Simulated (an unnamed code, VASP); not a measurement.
# Cross-check of Cu3Pt between VASP and the unnamed code

Wanted: the spread between two codes on one cell, functional and k mesh. The cell is taken from a series of runs on this material, whose earlier steps may have relaxed, scaled, displaced or heated it; both programs get it as it stands.

Calculated with the unnamed code; plane waves, with VASP 6.6.1 beside it; BLYP with D3(BJ) and PBE with D3(BJ).

## (1) Set-up

Symmetry: Pm-3m, No. 221, cubic system. The conventional cell has a = 3.683 Å, b = 3.683 Å, c = 3.683 Å, α = 90.00°, β = 90.00°, γ = 90.00°. Nearest to Cu lie 4 Pt at 2.60 Å and 8 Cu at 2.60 Å. Nearest to Pt lie 12 Cu at 2.60 Å. Farther neighbours are not listed.

## (2) the unnamed code: relaxation of cell and atoms, BLYP with D3(BJ)

The unnamed code runs on its default PAW (the set named soft_2) files.

The relaxed volume is the usual yardstick between codes: in a stiff, nearly cubic crystal its relative difference is about their pressure difference at one cell divided by the bulk modulus.

input.yaml

```yaml
crystal:
  lattice:
    - [3.68309189, 0.0, 0.0]
    - [0.0, 3.68309189, 0.0]
    - [0.0, 0.0, 3.68309189]
  atoms:
    - { symbol: Cu, position: [0.0, 0.5, 0.5] }
    - { symbol: Cu, position: [0.5, 0.5, 0.0] }
    - { symbol: Cu, position: [0.5, 0.0, 0.5] }
    - { symbol: Pt, position: [0.0, 0.0, 0.0] }
kpoints:
  mp_grid: { grid: [10, 10, 10] }
hamiltonian:
  xc: blyp
  dispersion: d3bj
scf:
  occupations: { method: gaussian, width: 0.1 }
output:
  forces: true
  stress: true
  eigenvalues: true
  write_density: true
  write_potential: true
  elf: true
  volumetric_format: npy
relax:
  adjacent_minimum: "off"
  f_tol: 0.005
  max_steps: 60
  cell: { stress_tol: 0.03 }
```

Launch:

```console
> dft run input.yaml --threads 4 --pin off --max-ram 8192MiB --backend cpu --events-out ev --progress --plain --runs-dir out
```

Numbers of over 12 decimals in the logs are rounded to 6 here.

Output:

```text
Engine: dft, aarch64-unknown-linux-gnu
Pseudopotentials: kind: paw
Pseudopotential: Cu, paw, valence charge 19, recommended cutoff 420 eV (normal), Cu.paw
Pseudopotential: Pt, paw, valence charge 18, recommended cutoff 420 eV (normal), Pt.paw
Functional definition: BLYP
  parameter beta = 0.0042
  parameter a = 0.04918
  parameter b = 0.132
  parameter c = 0.2533
  parameter d = 0.349
  exchange = b88_x(beta = beta)
  correlation = lyp_c(a = a, b = b, c = c, d = d)
Crystal: 4 atoms, lattice volume = 49.962 Å³
Basis set: ecut = 420 eV, 949 PW (Γ), exchange–correlation on 50×50×50 points (8 copies of the dense FFT grid, shifted against one another)
Bands: 45, of which v1, the nominal top of the filled ones, is band 38 counted from 1 (37 counted from 0)
Symmetry: 48 space group operations
Space group: Pm-3m (ITA 221), of the structure as read, at distance tolerance 3.7e-5 Å
k-points: 56 of 1000
Non-local potential: Cu, projectors of the file, l = 0: 3, l = 1: 2, l = 2: 3, l = 3: 1
Non-local potential: Pt, projectors of the file, l = 0: 3, l = 1: 2, l = 2: 2, l = 3: 1
PAW form: soft (Blöchl's): semilocal exchange-correlation on the pseudo side does not see the compensation charge
PAW frozen core: Cu, regenerated for the run's functional, and the local potential with it (the file was generated under x = pbe(κ = 0.804, μ = 0.219515), c = pbe(β = 0.066725))
PAW frozen core: Pt, regenerated for the run's functional, and the local potential with it (the file was generated under x = pbe(κ = 0.804, μ = 0.219515), c = pbe(β = 0.066725))
PAW one-centre angular grid: Cu, 590 points (default); XC on 64 Gauss nodes
PAW one-centre angular grid: Pt, 590 points (default); XC on 64 Gauss nodes
Initial density: superposition of atomic densities (neutral atoms: chi_scale 0, normalization atom), corrected by the library's trained network
Initial wavefunctions: pseudopotential atomic-orbital guess
Functional: x = b88, c = lyp
SCF iter   1: F=—  HF=-32457.799280 eV  |F-HF|=—  |Δ(HF+E_count)|=         —  Δρ=1.99e-2  dr2=1.39e-1  ethr=1.77e-3  ⟨swp⟩=5.4  Hψ=8152  notcnv=0  defer=29
preconditioner: auto → Kerker (q_TF=auto, 2.919 Å⁻¹)  [metal: Δε(μ)=0.041 eV  Ē_g=10.087 eV  σ=0.100 eV  W_gap=0.23  n_scr=18 (ndim 8)  ℏωp=34.4 eV  f_vac=0.000  D(μ)=1.47/eV (n_scr^D=6)]
SCF iter   2: F=—  HF=-32457.781028 eV  |F-HF|=—  |Δ(HF+E_count)|=   1.83e-2  Δρ=6.69e-3  dr2=2.12e-2  ethr=1.85e-4  ⟨swp⟩=2.4  Hψ=4175  notcnv=0  defer=95
SCF iter   3: F=—  HF=-32457.776577 eV  |F-HF|=—  |Δ(HF+E_count)|=   4.45e-3  Δρ=4.42e-3  dr2=8.22e-3  ethr=2.83e-5  ⟨swp⟩=2.3  Hψ=3711  notcnv=0  defer=95
SCF iter   4: F=—  HF=-32457.775492 eV  |F-HF|=—  |Δ(HF+E_count)|=   1.08e-3  Δρ=9.76e-4  dr2=2.58e-4  ethr=1.10e-5  ⟨swp⟩=2.0  Hψ=3030  notcnv=0  defer=95
SCF iter   5: F=—  HF=-32457.775823 eV  |F-HF|=—  |Δ(HF+E_count)|=   3.30e-4  Δρ=3.40e-4  dr2=5.32e-5  ethr=3.44e-7  ⟨swp⟩=2.0  Hψ=3736  notcnv=0  defer=95
SCF iter   6: F=—  HF=-32457.775846 eV  |F-HF|=—  |Δ(HF+E_count)|=   2.34e-5  Δρ=7.21e-5  dr2=2.76e-6  ethr=7.10e-8  ⟨swp⟩=2.1  Hψ=3398  notcnv=0  defer=95
SCF iter   7: F=—  HF=-32457.775847 eV  |F-HF|=—  |Δ(HF+E_count)|=   7.47e-7  Δρ=2.33e-5  dr2=3.03e-7  ethr=3.69e-9  ⟨swp⟩=2.2  Hψ=3847  notcnv=0  defer=95
SCF iter   8: F=-32457.775847 eV  HF=-32457.775847 eV  |F-HF|=1.20e-9  |Δ(HF+E_count)|=   9.30e-8  Δρ=7.59e-6  dr2=2.74e-8  ethr=1.33e-10  ⟨swp⟩=11.2  Hψ=16914  notcnv=0
SCF 1 converged in 8 iterations: F = -32457.775847 eV  dr2 = 2.74e-8
  greatest PAW one-centre occupation: 1.000 electrons in one spin orbital (limit 2), on the Cu atom at site 1 (counted from 0), in its partial waves of l = 0
relax step   1: F+E_penalty+E_count = -32457.77584695 eV  Δ(F+E_penalty+E_count) = +0.000e0 eV  max|allowed force component| = 5.976e-29 eV/Å  Δτ_max = 0.0000 Å  P = -2.787 GPa  Ω = 49.962 Å³  (8 SCF iters, dr2 threshold 1.00e-7 eV, accepted)
[...]
relax step   2: F+E_penalty+E_count = -32457.78250043 eV  Δ(F+E_penalty+E_count) = -6.653e-3 eV  max|allowed force component| = 3.629e-29 eV/Å  Δτ_max = 0.0000 Å  P = -0.444 GPa  Ω = 49.338 Å³  energy of the carried Pulay correction = +3.003e-4 eV  (6 SCF iters, dr2 threshold 4.00e-7 eV, accepted)
[...]
relax step   3: F+E_penalty+E_count = -32457.78271368 eV  Δ(F+E_penalty+E_count) = -2.133e-4 eV  max|allowed force component| = 1.670e-29 eV/Å  Δτ_max = 0.0000 Å  P = +0.014 GPa  Ω = 49.221 Å³  energy of the carried Pulay correction = +3.568e-4 eV  (6 SCF iters, dr2 threshold 4.00e-7 eV, accepted)
[...]
relax step   4: F+E_penalty+E_count = -32457.78235242 eV  Δ(F+E_penalty+E_count) = +3.613e-4 eV  max|allowed force component| = 1.348e-29 eV/Å  Δτ_max = 0.0000 Å  P = +0.018 GPa  Ω = 49.221 Å³  stress off target by 1.79e-2 GPa  SCF on the basis re-selected at this cell (its energy is not comparable with the rows above)  (7 SCF iters)
basis re-selected at this cell: Δ(F+E_penalty+E_count) = +3.613e-4 eV, ΔP = +0.004 GPa vs the last step (what re-selecting the basis moved, of the pressure what is left beyond the Pulay correction that the steps carried, after the strain that the cell walked since its last selection, with what the two solves' SCF thresholds leave and, on support functions, any second-order correction that the steps lacked; it is no m [...]
SCF converged after 7 iterations
Free energy (F): -32457.782352 eV
Harris-Foulkes:  -32457.782352 eV  (|F-HF|=0.00e0)
Internal energy: -32457.775045 eV  (E = F + TS)
E sigma→0 (E₀):  -32457.778699 eV
Entropy (-TS):   -0.007307 eV (-1.827 meV/atom)
Fermi energy:    19.480987 eV
--- Per-component energies (eV) ---
  E_band       = -1094.981012
  E_kinetic    = 1545.230439
  E_local      = -13589.289361  (includes V_loc(G=0)·N_el)
  E_nonlocal   = 1358.466630
  E_hartree    = 5939.814291
  E_xc         = -524.979682
  E_vxc        = -641.148253  (∫ρ·V_xc dr)
  E_paw        = -14511.342694  (= ΣΔE_a)
  E_vpaw       = -1647.869977  (= ΣTr[D̂ρ^β])
  E_aug_tail   = 0.000877  (compensation charges beyond the density's cutoff)
  E_ewald      = -12669.923117
  E_disp       = -5.893299  (pairwise vdW)
  E_core_change = 0.140870  (= ΣΔE_core)
  E_smearing   = -0.007307  (= −TS)
  E_closure    = -0.000000  (closes the sum)
  Σ components = -32457.782352   (vs F -32457.782352, Δ=0.00e0)
--- Forces (eV/Å), atoms counted from 1 ---
  atom   1  Cu     0.00000000    -0.00000000     0.00000000
  atom   2  Cu     0.00000000     0.00000000    -0.00000000
  atom   3  Cu     0.00000000    -0.00000000    -0.00000000
  atom   4  Pt    -0.00000000    -0.00000000    -0.00000000
  max |Σ_I F_I| component: 1.64e-29 eV/Å
--- Stress (GPa, compression-positive) ---
        0.017922       0.000000      -0.000000
        0.000000       0.017922      -0.000000
       -0.000000      -0.000000       0.017922
  P = ⅓ Tr σ = 0.0179 GPa (0.179 kbar)
--- Band table (eV; the first three rows and the last of 56) ---
  k-point 0: bands = [... 34 lower, 19.4101, 19.4101, 19.4101, 21.4937, 21.4937, 21.4937, 26.9843, 28.6514, ... 3 higher]
  k-point 1: bands = [... 34 lower, 19.1038, 19.1038, 19.4051, 20.8706, 21.9612, 21.9612, 27.2959, 28.4947, ... 3 higher]
  k-point 2: bands = [... 34 lower, 18.6123, 18.6320, 19.3924, 19.6516, 22.9512, 22.9512, 27.6089, 28.1150, ... 3 higher]
  k-point 55: bands = [... 34 lower, 18.7475, 18.9762, 18.9762, 19.2504, 19.2504, 19.2504, 23.4717, 25.1423, ... 3 higher]
--- Relaxed structure (3 steps of the walk, 3 accepted, 1 SCFs on fresh bases) ---
  F+E_penalty+E_count = -32457.78235242 eV   max|allowed force component| = 1.348e-29 eV/Å   (the final SCF, on the basis selected at the relaxed cell)
  cell:  # Å, volume = 49.2211 Å³
    - [3.664802, 0, 0]
    - [0, 3.664802, 0.0]
    - [0, 0.0, 3.664802]
  atoms:
    - { symbol: Cu, position: [0, 0.5, 0.5] }
    - { symbol: Cu, position: [0.5, 0.5, 0] }
    - { symbol: Cu, position: [0.5, 0, 0.5] }
    - { symbol: Pt, position: [0, 0, 0] }
```

Elapsed: 9.2 s, on 4 threads of Arm Neoverse V1, shared host; peak memory 0.45 GiB.

In the SCF lines HF is the Harris–Foulkes energy and dr2 the Hartree energy of the density residual, in eV; the loop may stop once dr2 is under the threshold and the program's other checks hold. Hψ counts applications of the Hamiltonian.

## (3) VASP: relaxation of cell and atoms, BLYP with D3(BJ)

The same cell, functional (in two slightly different forms), mesh and smearing now go to VASP, with its own data sets.

Lines of VASP's logs that name or quote its potential files are left out.

INCAR

```
SYSTEM = Cu3Pt
PREC = Accurate
ENCUT = 600
EDIFF = 1E-07
NELM = 120
ISMEAR = 0
SIGMA = 0.1
LREAL = .FALSE.
ALGO = Normal
GGA = B5
ALDAX = 1
AGGAX = 1
AGGAC = 1
ALDAC = 0
IVDW = 12
VDW_S6 = 1
VDW_S8 = 2.6996
VDW_A1 = 0.4298
VDW_A2 = 4.2359
NBANDS = 27
LASPH = .TRUE.
LORBIT = 11
LWAVE = .FALSE.
LCHARG = .FALSE.
ISIF = 3
IBRION = 2
NSW = 80
EDIFFG = -0.005
GGA_COMPAT = .FALSE.
NELMIN = 4
KPAR = 2
```

POSCAR

```
Cu3Pt
1.0
    3.6830920000      0.0000000000      0.0000000000
    0.0000000000      3.6830920000      0.0000000000
    0.0000000000      0.0000000000      3.6830920000
Cu Pt
3 1
Direct
    0.0000000000      0.5000000000      0.5000000000
    0.5000000000      0.5000000000      0.0000000000
    0.5000000000      0.0000000000      0.5000000000
    0.0000000000      0.0000000000      0.0000000000
```

KPOINTS

```
Automatic mesh
0
Gamma
10 10 10
0 0 0
```

The projector-augmented-wave data sets are Cu and Pt (PBE family, release 64).

Launch:

```console
> mpirun -np 2 vasp_std
```

Output:

```text
[banner, memory and clock lines left out]
running    2 mpi-ranks, on    1 nodes
 distrk:  each k-point on    1 cores,    2 groups
 distr:  one band on    1 cores,    1 groups

 POSCAR found type information on POSCAR CuPt
 POSCAR found :  2 types and       4 ions
|                                                                             |
|               ----> ADVICE to this user running VASP <----                  |
|                                                                             |
|     You enforced a specific xc type in the INCAR file but a different       |
|     [... a line on the potential file left out ...]
|     I HOPE YOU KNOW WHAT YOU ARE DOING!                                     |
|                                                                             |

 LDA part: xc-table for (Slater(with rela. corr.)+VWN5), standard interpolation
 POSCAR, INCAR and KPOINTS ok, starting setup
 FFT: planning ... GRIDC
 FFT: planning ... GRID_SOFT
 FFT: planning ... GRID
 WAVECAR not read
 entering main loop
       N       E                     dE             d eps       ncg     rms          rms(c)
DAV:   1     0.362080681711E+03    0.36208E+03   -0.21562E+04  3200   0.287E+03
DAV:   2     0.197904716449E+02   -0.34229E+03   -0.32994E+03  3045   0.450E+02
DAV:   3    -0.157626640452E+02   -0.35553E+02   -0.33679E+02  3401   0.183E+02
DAV:   4    -0.170246247332E+02   -0.12620E+01   -0.12530E+01  4184   0.390E+01
DAV:   5    -0.170407385257E+02   -0.16114E-01   -0.16110E-01  4446   0.369E+00    0.170E+01
DAV:   6    -0.164501795360E+02    0.59056E+00   -0.31127E+01  3355   0.153E+02    0.101E+01
DAV:   7    -0.143611287137E+02    0.20891E+01   -0.11872E+01  3865   0.914E+01    0.354E+00
DAV:   8    -0.143245082086E+02    0.36621E-01   -0.51211E-01  4304   0.760E+00    0.178E+00
DAV:   9    -0.143032530953E+02    0.21255E-01   -0.64828E-02  5158   0.394E+00    0.391E-01
DAV:  10    -0.143014928824E+02    0.17602E-02   -0.13242E-02  4466   0.147E+00    0.193E-01
DAV:  11    -0.143011422902E+02    0.35059E-03   -0.19631E-03  3925   0.126E+00    0.828E-02
DAV:  12    -0.143010886644E+02    0.53626E-04   -0.48201E-04  3724   0.245E-01    0.232E-02
DAV:  13    -0.143010847519E+02    0.39124E-05   -0.19750E-05  3910   0.890E-02    0.118E-02
DAV:  14    -0.143010817917E+02    0.29603E-05   -0.48931E-06  4977   0.348E-02    0.548E-03
DAV:  15    -0.143010817495E+02    0.42200E-07   -0.16608E-06  3915   0.116E-02    0.118E-03
DAV:  16    -0.143010816088E+02    0.14063E-06   -0.97698E-08  1978   0.435E-03    0.437E-04
DAV:  17    -0.143010815713E+02    0.37530E-07   -0.34822E-08  1731   0.195E-03
   1 F= -.20101930E+02 E0= -.20098274E+02  d E =-.201019E+02
 curvature:   0.00 expect dE= 0.000E+00 dE for cont linesearch  0.000E+00
 trial: gam= 0.00000 g(F)=  0.000E+00 g(S)=  0.123E-01 ort = 0.000E+00 (trialstep = 0.100E+01)
 search vector abs. value=  0.123E-01
 bond charge predicted
       N       E                     dE             d eps       ncg     rms          rms(c)
DAV:   1    -0.145264557588E+02   -0.22537E+00   -0.54784E+00  3305   0.472E+01    0.500E+00
DAV:   2    -0.143156319656E+02    0.21082E+00   -0.28997E+00  3194   0.464E+01    0.231E+00
DAV:   3    -0.141883532225E+02    0.12728E+00   -0.88186E-01  3680   0.290E+01    0.116E+00
DAV:   4    -0.141740918794E+02    0.14261E-01   -0.42272E-02  4707   0.475E+00    0.567E-01
DAV:   5    -0.141700434913E+02    0.40484E-02   -0.15155E-02  5052   0.233E+00    0.181E-01
DAV:   6    -0.141694695058E+02    0.57399E-03   -0.38980E-03  4640   0.952E-01    0.300E-02
DAV:   7    -0.141694827319E+02   -0.13226E-04   -0.18207E-04  4299   0.236E-01    0.207E-02
DAV:   8    -0.141694764629E+02    0.62691E-05   -0.22051E-05  3826   0.107E-01    0.239E-03
DAV:   9    -0.141694760546E+02    0.40824E-06   -0.12541E-06  4297   0.222E-02    0.120E-03
DAV:  10    -0.141694760554E+02   -0.81945E-09   -0.54664E-08  1768   0.324E-03
   2 F= -.20101175E+02 E0= -.20097572E+02  d E =0.754806E-03
 trial-energy change:    0.000755  1 .order    0.000909   -0.012349    0.014167
 step:   0.4744(harm=  0.4657)  dis= 0.00000  next Energy=   -20.104875 (dE=-0.295E-02)
 bond charge predicted
       N       E                     dE             d eps       ncg     rms          rms(c)
DAV:   1    -0.143394366645E+02   -0.16996E+00   -0.15384E+00  3310   0.256E+01    0.254E+00
DAV:   2    -0.142760120381E+02    0.63425E-01   -0.72257E-01  3212   0.236E+01    0.110E+00
DAV:   3    -0.142482805178E+02    0.27732E-01   -0.20125E-01  3479   0.140E+01    0.634E-01
DAV:   4    -0.142438177809E+02    0.44627E-02   -0.11183E-02  4548   0.275E+00    0.316E-01
DAV:   5    -0.142425292208E+02    0.12886E-02   -0.31887E-03  5069   0.122E+00    0.714E-02
DAV:   6    -0.142424440981E+02    0.85123E-04   -0.55735E-04  4547   0.343E-01    0.129E-02
DAV:   7    -0.142424487142E+02   -0.46160E-05   -0.36987E-05  3924   0.542E-02    0.795E-03
DAV:   8    -0.142424496367E+02   -0.92256E-06   -0.33881E-06  4192   0.203E-02    0.194E-03
DAV:   9    -0.142424495469E+02    0.89833E-07   -0.11033E-07  1774   0.528E-03
   3 F= -.20104904E+02 E0= -.20101281E+02  d E =-.297443E-02
 curvature:  -0.23 expect dE=-0.336E-08 dE for cont linesearch -0.336E-08
 trial: gam=-0.00108 g(F)=  0.154E-64 g(S)=  0.144E-07 ort = 0.133E-04 (trialstep = 0.895E+00)
 search vector abs. value=  0.100E-09
 reached required accuracy - stopping structural energy minimisation
```

OUTCAR, selected parts (step 3):

```text
ion  position               nearest neighbor table
   1  0.000  0.500  0.500-   2 2.60   3 2.60   4 2.60   2 2.60   4 2.60   3 2.60   4 2.60   4 2.60
                             2 2.60   3 2.60   2 2.60   3 2.60
   2  0.500  0.500  0.000-   1 2.60   3 2.60   4 2.60   1 2.60   3 2.60   3 2.60   4 2.60   3 2.60
                             1 2.60   4 2.60   1 2.60   4 2.60
   3  0.500  0.000  0.500-   1 2.60   2 2.60   4 2.60   2 2.60   4 2.60   1 2.60   2 2.60   2 2.60
                             1 2.60   4 2.60   4 2.60   1 2.60
   4  0.000  0.000  0.000-   1 2.60   2 2.60   3 2.60   1 2.60   3 2.60   1 2.60   2 2.60   1 2.60
                             2 2.60   3 2.60   3 2.60   2 2.60

  LATTYP: Found a simple cubic cell.
 ALAT       =     3.6830920000

 Subroutine GETGRP returns: Found 48 space group operations
 (whereof 48 operations were pure point group operations)

The static configuration has the point symmetry O_h .

 Found     56 irreducible k-points:

   k-points           NKPTS =     56   k-points in BZ     NKDIM =     56   number of bands    NBANDS=     27

   dimension x,y,z NGX =    30 NGY =   30 NGZ =   30
   dimension x,y,z NGXF=    60 NGYF=   60 NGZF=   60

   ENCUT  =  600.0 eV  44.10 Ry    6.64 a.u.   7.36  7.36  7.36*2*pi/ulx,y,z

   NELECT =      43.0000    total number of electrons

 k-points in reciprocal lattice and weights: Automatic mesh
   0.00000000  0.00000000  0.00000000       0.001
   0.10000000  0.00000000  0.00000000       0.006
   0.20000000  0.00000000  0.00000000       0.006
   0.30000000  0.00000000  0.00000000       0.006
   0.40000000  0.00000000  0.00000000       0.006
   0.50000000  0.00000000  0.00000000       0.003
   0.10000000  0.10000000  0.00000000       0.012
   0.20000000  0.10000000  0.00000000       0.024
   0.30000000  0.10000000  0.00000000       0.024
[...]
0.50000000  0.50000000  0.40000000       0.006
   0.50000000  0.50000000  0.50000000       0.001

 Edisp (eV)   -5.93170

 average (electrostatic) potential at core
       1 -61.8762       2 -61.8762       3 -61.8762       4 -64.8296

 E-fermi :   9.1246

 k-point     1 :       0.0000    0.0000    0.0000
  band No.  band energies     occupation
    ...
     17       8.4256      2.00000
     18       8.4256      2.00000
     19       9.0406      1.76553
     20       9.0406      1.76552
     21       9.0406      1.76552
     22      11.1799      0.00000
     23      11.1799      0.00000
     24      11.1799      0.00000
     25      16.6103      0.00000
     26      18.3122      0.00000
    ...

 k-point     2 :       0.1000    0.0000    0.0000
  band No.  band energies     occupation
    ...
     17       8.3423      2.00000
     18       8.3804      2.00000
     19       8.7401      2.00000
     20       8.7401      2.00000
     21       9.0355      1.79250
     22      10.5548      0.00000
     23      11.6380      0.00000
     24      11.6380      0.00000
     25      16.9254      0.00000
     26      18.1581      0.00000
    ...

 k-point     3 :       0.2000    0.0000    0.0000
  band No.  band energies     occupation
    ...
     17       8.0723      2.00000
     18       8.2487      2.00000
     19       8.2487      2.00000
     20       8.2641      2.00000
     21       9.0226      1.85110
     22       9.3312      0.00349
     23      12.6178      0.00000
     24      12.6178      0.00000
     25      17.2439      0.00000
     26      17.7831      0.00000
    ...

 Edisp (eV)   -5.86245

  Total      -0.00063    -0.00063    -0.00063    -0.00000    -0.00000     0.00000
  in kB      -0.02045    -0.02045    -0.02045    -0.00000    -0.00000     0.00000
  external pressure =       -0.02 kB  Pullay stress =        0.00 kB

  energy-cutoff  :      600.00
  volume of cell :       49.46
      direct lattice vectors                 reciprocal lattice vectors
     3.670780344  0.000000000 -0.000000000     0.272421640  0.000000000  0.000000000
    -0.000000000  3.670780344  0.000000000    -0.000000000  0.272421640 -0.000000000
    -0.000000000  0.000000000  3.670780344     0.000000000 -0.000000000  0.272421640

 POSITION                                       TOTAL-FORCE (eV/Angst)
 -----------------------------------------------------------------------------------
     -0.00000      1.83539      1.83539        -0.000000      0.000000      0.000000
      1.83539      1.83539     -0.00000         0.000000     -0.000000      0.000000
      1.83539      0.00000      1.83539         0.000000      0.000000      0.000000
      0.00000      0.00000      0.00000         0.000000     -0.000000      0.000000
 -----------------------------------------------------------------------------------
    total drift:                                0.000000      0.000000     -0.000000

  FREE ENERGIE OF THE ION-ELECTRON SYSTEM (eV)
  ---------------------------------------------------
  free  energy   TOTEN  =       -20.1049039714 eV

  energy  without entropy=      -20.0976575409  energy(sigma->0) =      -20.10128076

 reached required accuracy - stopping structural energy minimisation

 total charge
# of ion       s       p       d       tot
------------------------------------------
    1        0.449   0.393   9.231  10.073
    2        0.449   0.393   9.231  10.073
    3        0.449   0.393   9.231  10.073
    4        0.700   0.560   8.222   9.483
--------------------------------------------------
tot          2.048   1.740  35.914  39.702

[... 3 further parts left out ...]
```

Dispersion corrections of this kind ignore metallic screening and tend to overbind metals.

[end of part 1 of 2]

[Lines on the potential files, build, host, timing and source positions are cut from VASP's logs without a mark.]

[Logs are printed without paths, hosts, clocks, repeated set-up lines and the standing remarks that a program may print on its own settings, such as how far it seeks lower states.]

[Hosts, paths, dates, database ids (printed as entryN), source tags and the programs' standing remarks are cut or masked in the printed files.]

[VASP runs that did not converge can be left out without a line of their own.]
